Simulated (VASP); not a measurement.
# Ta2O5 (Pmmm) in VASP: further runs, part 2 of 2

VASP 6.6.1.

### Step 4. Single point, r2SCAN (strain -0.025 along x and y, +0.025 along z)

The input, POSCAR:

```
Ta2O5
1.0
    3.5740115503      0.0000000000      0.0000000000
    0.0000000000      3.7609130111      0.0000000000
    0.0000000000      0.0000000000      6.6175924240
Ta O
2 5
Direct
    0.5000000000      0.0000000000      0.5000000000
    0.0000000000      0.0000000000      0.0000000000
    0.5000000000      0.5000000000      0.5000000000
    0.0000000000      0.0000000000      0.6796671575
    0.0000000000      0.5000000000      0.0000000000
    0.5000000000      0.0000000000      0.0000000000
    0.0000000000      0.0000000000      0.3203328425
```

The input, INCAR.step1:

```
SYSTEM = Ta2O5
ALGO = Normal ; EDIFF = 1E-4
ENCUT = 520 ; GGA = PE
ISMEAR = 0 ; LASPH = .TRUE.
LCHARG = .FALSE. ; LREAL = .FALSE.
LWAVE = .TRUE. ; NBANDS = 35
NELM = 60 ; PREC = Accurate
SIGMA = 0.05
```

The input, INCAR.step2:

```
SYSTEM = Ta2O5
ALGO = Normal ; EDIFF = 1E-7
ENCUT = 520 ; ISIF = 2
ISMEAR = 0 ; ISTART = 1
LASPH = .TRUE. ; LCHARG = .FALSE.
LMIXTAU = .TRUE. ; LREAL = .FALSE.
LWAVE = .FALSE. ; METAGGA = R2SCAN
NBANDS = 35 ; NELM = 60
PREC = Accurate ; SIGMA = 0.05
```

The input, KPOINTS:

```
k-points
0
G
  8 8 4
  0 0 0
```

The run is started by

```
> cat potpaw_PBE.64/Ta_pv/POTCAR potpaw_PBE.64/O/POTCAR > POTCAR
> cp INCAR.step1 INCAR
> mpirun -np 1 vasp_std > vasp.out
> cp INCAR.step2 INCAR
> mpirun -np 1 vasp_std > vasp.out
```

Wall time 7.8 min (1 thread of AMD EPYC 9R45 (Zen 5), shared host); peak memory 0.29 GiB.

The run converged. Its results:

```
Free energy            : -145.9085 eV
Pressure               : 14.3 GPa
Largest force          : 0.217 eV/Å
Band gap on the k mesh : 0.89 eV (least direct gap 1.33 eV)
```

Forces in eV/Å, atoms in the order of the input:
```
Ta   0.000  0.000  0.000
Ta   0.000  0.000  0.000
O    0.000  0.000  0.000
O    0.000  0.000  0.217
O    0.000  0.000  0.000
O    0.000  0.000  0.000
O    0.000  0.000 -0.217
```

Stress tensor (GPa, compression positive):
```
20.01  0.00  0.00
 0.00 25.87  0.00
 0.00  0.00 -3.03
```

Levels at points of the mesh, in eV from the valence-band top:
```csv
k point,band 22,band 23,band 24,band 25,band 26,band 27,band 28,band 29,band 30,band 31
"(0.00, 0.00, 0.00)",-1.87,-1.82,-1.26,-0.85,-0.74,1.06,1.54,1.88,2.63,2.95
"(0.50, 0.00, 0.00)",-2.42,-2.21,-1.95,-1.52,-1.22,0.89,1.22,2.94,3.70,4.35
"(0.00, 0.50, 0.00)",-2.99,-2.66,-1.64,-1.34,-1.03,1.36,2.72,4.93,4.96,5.91
"(0.50, 0.50, 0.00)",-2.79,-2.51,-1.60,-1.31,0.00,1.33,4.41,4.51,5.33,6.80
"(0.00, 0.00, 0.50)",-2.36,-1.91,-1.63,-0.86,-0.75,1.54,1.56,2.15,2.94,3.21
"(0.50, 0.00, 0.50)",-2.62,-2.16,-1.90,-1.55,-1.10,0.91,1.45,2.11,4.01,4.30
"(0.00, 0.50, 0.50)",-3.00,-2.83,-1.84,-1.67,-1.38,1.83,3.28,4.93,4.97,6.45
"(0.50, 0.50, 0.50)",-3.65,-3.61,-2.45,-1.03,0.00,1.56,4.13,4.54,5.29,6.92
```

Caveat: the cell differs from its parent crystal (strain -0.025 along x and y, +0.025 along z); the stress differs along the axes, from -3 to 26 GPa; the PAW data sets were made with another functional, which shifts forces and pressure a little; spin-orbit coupling is left out, which moves the levels of the heavy elements. A k mesh can miss the band edges.

### Step 5. Single point, r2SCAN (strain +0.000 along x and y, -0.025 along z)

Changes to POSCAR since step 4:

```diff
@@ -2,5 +2,5 @@
 1.0
-    3.5740115503      0.0000000000      0.0000000000
-    0.0000000000      3.7609130111      0.0000000000
-    0.0000000000      0.0000000000      6.6175924240
+    3.6656528721      0.0000000000      0.0000000000
+    0.0000000000      3.8573466781      0.0000000000
+    0.0000000000      0.0000000000      6.2947830374
 Ta O
```

The input, INCAR.step1:

```
SYSTEM = Ta2O5
PREC = Accurate
ENCUT = 520
ISMEAR = 0
SIGMA = 0.05
LREAL = .False.
LASPH = .True.
NELM = 60
NBANDS = 35
GGA = PE
ALGO = Normal
EDIFF = 1E-4
LWAVE = .True.
LCHARG = .False.
```

The input, INCAR.step2:

```
SYSTEM = Ta2O5
PREC = Accurate
ENCUT = 520
EDIFF = 1E-6
ISMEAR = 0
SIGMA = 0.05
LREAL = .False.
LASPH = .True.
NELM = 60
ALGO = Normal
ISIF = 2
LWAVE = .False.
LCHARG = .True.
METAGGA = R2SCAN
LMIXTAU = .True.
LELF = .True.
LVHAR = .True.
NBANDS = 35
ISTART = 1
```

The input, KPOINTS:

```
regular mesh
0
Gamma
  8 8 4
  0 0 0
```

The run is started by

```
> cat potpaw_PBE.64/Ta_pv/POTCAR potpaw_PBE.64/O/POTCAR > POTCAR
> cp INCAR.step1 INCAR
> mpirun -np 1 vasp_std > vasp.out
> cp INCAR.step2 INCAR
> mpirun -np 1 vasp_std > vasp.out
```

It took 8.6 min on 1 thread of AMD EPYC 9R45 (Zen 5), shared host; peak memory 0.29 GiB.

It converged, with:

| Quantity | Value |
| --- | --- |
| Free energy | -146.1921 eV |
| Pressure | 5.7 GPa |
| Largest force | 0.272 eV/Å |
| Band gap on the k mesh | 0.55 eV (least direct gap 0.79 eV) |

Forces on the atoms (eV/Å):
```
Ta   0.000  0.000  0.000
Ta   0.000  0.000  0.000
O    0.000  0.000  0.000
O    0.000  0.000 -0.272
O    0.000  0.000  0.000
O    0.000  0.000  0.000
O    0.000  0.000  0.272
```

Stress tensor (GPa, compression positive):
```
5.27 0.00 0.00
0.00 2.42 0.00
0.00 0.00 9.51
```

Levels at points of the mesh, in eV from the valence-band top:
```
           k point  band 22  band 23  band 24  band 25  band 26  band 27  band 28  band 29  band 30  band 31
(0.00, 0.00, 0.00)    -2.03    -1.68    -1.00    -0.89    -0.74     0.75     1.19     1.49     2.59     2.85
(0.50, 0.00, 0.00)    -2.62    -2.21    -1.67    -1.29    -1.27     0.55     0.72     2.74     3.66     3.99
(0.00, 0.50, 0.00)    -2.64    -2.62    -1.80    -1.43    -0.88     1.03     2.66     4.24     4.24     6.00
(0.50, 0.50, 0.00)    -2.43    -2.37    -1.77    -0.97     0.00     0.79     3.69     3.83     4.78     6.51
(0.00, 0.00, 0.50)    -2.37    -2.15    -1.39    -0.92    -0.74     1.20     1.53     1.75     2.83     3.35
(0.50, 0.00, 0.50)    -2.70    -2.42    -1.59    -1.28    -1.14     0.61     1.16     1.88     3.40     4.50
(0.00, 0.50, 0.50)    -2.74    -2.63    -1.86    -1.82    -1.50     1.76     3.40     4.24     4.26     6.00
(0.50, 0.50, 0.50)    -3.68    -3.36    -2.58    -0.98     0.00     1.25     3.48     3.86     4.71     6.28
```

Caveat: the cell differs from its parent crystal (strain +0.000 along x and y, -0.025 along z); the stress differs along the axes, from 2 to 10 GPa; the PAW data sets were made with another functional, which shifts forces and pressure a little; spin-orbit coupling is left out, which moves the levels of the heavy elements.

### Step 6. Overview

```csv
cell,gap on the mesh (eV),pressure (GPa),largest force (eV/Å)
"a = 3.849, b = 4.050, c = 6.133 Å, 7 atoms",0.19,-14.6,0.64
"a = 3.666, b = 3.857, c = 6.779 Å, 7 atoms",0.75,-5.3,0.12
"a = 3.574, b = 3.761, c = 6.618 Å, 7 atoms",0.89,14.3,0.22
"a = 3.666, b = 3.857, c = 6.295 Å, 7 atoms",0.55,5.7,0.27
```

Alike in all rows: task single point; level r2SCAN; potentials or basis VASP PAW PBE potentials, release 64 (Ta_pv, O); no spin polarisation; k mesh 8 × 8 × 4; cutoff (eV) 520; smearing gaussian 0.05 eV.

Caveats: the PAW data sets were made with another functional, which shifts forces and pressure a little; spin-orbit coupling is left out, which moves the levels of the heavy elements; the stress differs along the axes, from -32 to 10 GPa (at least some runs); the stress differs along the axes, from -12 to 0 GPa (at least some runs); the stress differs along the axes, from -3 to 26 GPa (at least some runs); the stress differs along the axes, from 2 to 10 GPa (at least some runs).

Absolute energies hang on the potentials; compare differences alone.
